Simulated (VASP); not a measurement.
Here is a VASP 6.6.1 calculation.

The input INCAR:

```
PREC = Accurate
ENCUT = 520
EDIFF = 1E-6
ISMEAR = 0
SIGMA = 0.05
LREAL = False
LASPH = True
NELM = 80
ALGO = Normal
ISIF = 2
LWAVE = False
LCHARG = True
LDIPOL = True
IDIPOL = 3
DIPOL = 0.5 0.5 0.500
GGA = PE
LELF = True
LVHAR = True
LVACPOTAV = True
```

Contents of KPOINTS:

```
Automatic mesh
0
Gamma
  8 8 1
```

File POSCAR:

```
YS
1.0
    3.8801070404      0.0000000000      0.0000000000
   -1.9400535202      3.3602712664      0.0000000000
    0.0000000000      0.0000000000     26.0883294624
Y S
4 4
Direct
    0.3333333333      0.6666666667      0.2874848698
    0.0000000000      0.0000000000      0.4089220871
    0.6666666667      0.3333333333      0.5303593043
    0.3333333333      0.6666666667      0.6517965215
    0.6666666667      0.3333333333      0.3482034785
    0.3333333333      0.6666666667      0.4696406957
    0.0000000000      0.0000000000      0.5910779129
    0.6666666667      0.3333333333      0.7125151302
```

Potentials or basis: VASP PAW PBE potentials, release 64 (Y_sv, S).

Run with:

```sh
$ cat potpaw_PBE.64/Y_sv/POTCAR potpaw_PBE.64/S/POTCAR > POTCAR
$ mpirun -np 1 vasp_std > vasp.out
```

Q: Estimate the work function of the upper face.

A: 6.62 eV.

Q: Estimate the work function of the lower face.

A: 3.71 eV.

Q: Predict the band gap on the k mesh.

A: None (metal or under the smearing width).

Forces on the atoms (eV/Å):
```
Y    0.000  0.000  0.070
Y    0.000  0.000 -0.233
Y    0.000  0.000 -0.344
Y    0.000  0.000  2.955
S    0.000  0.000 -0.095
S    0.000  0.000  0.052
S    0.000  0.000 -0.614
S    0.000  0.000 -1.790
```

Run time: the VASP run behind this took 12 min of wall time on one MPI rank of Intel Xeon Platinum 8375C (Ice Lake). The host was shared with other jobs, which can slow a run.
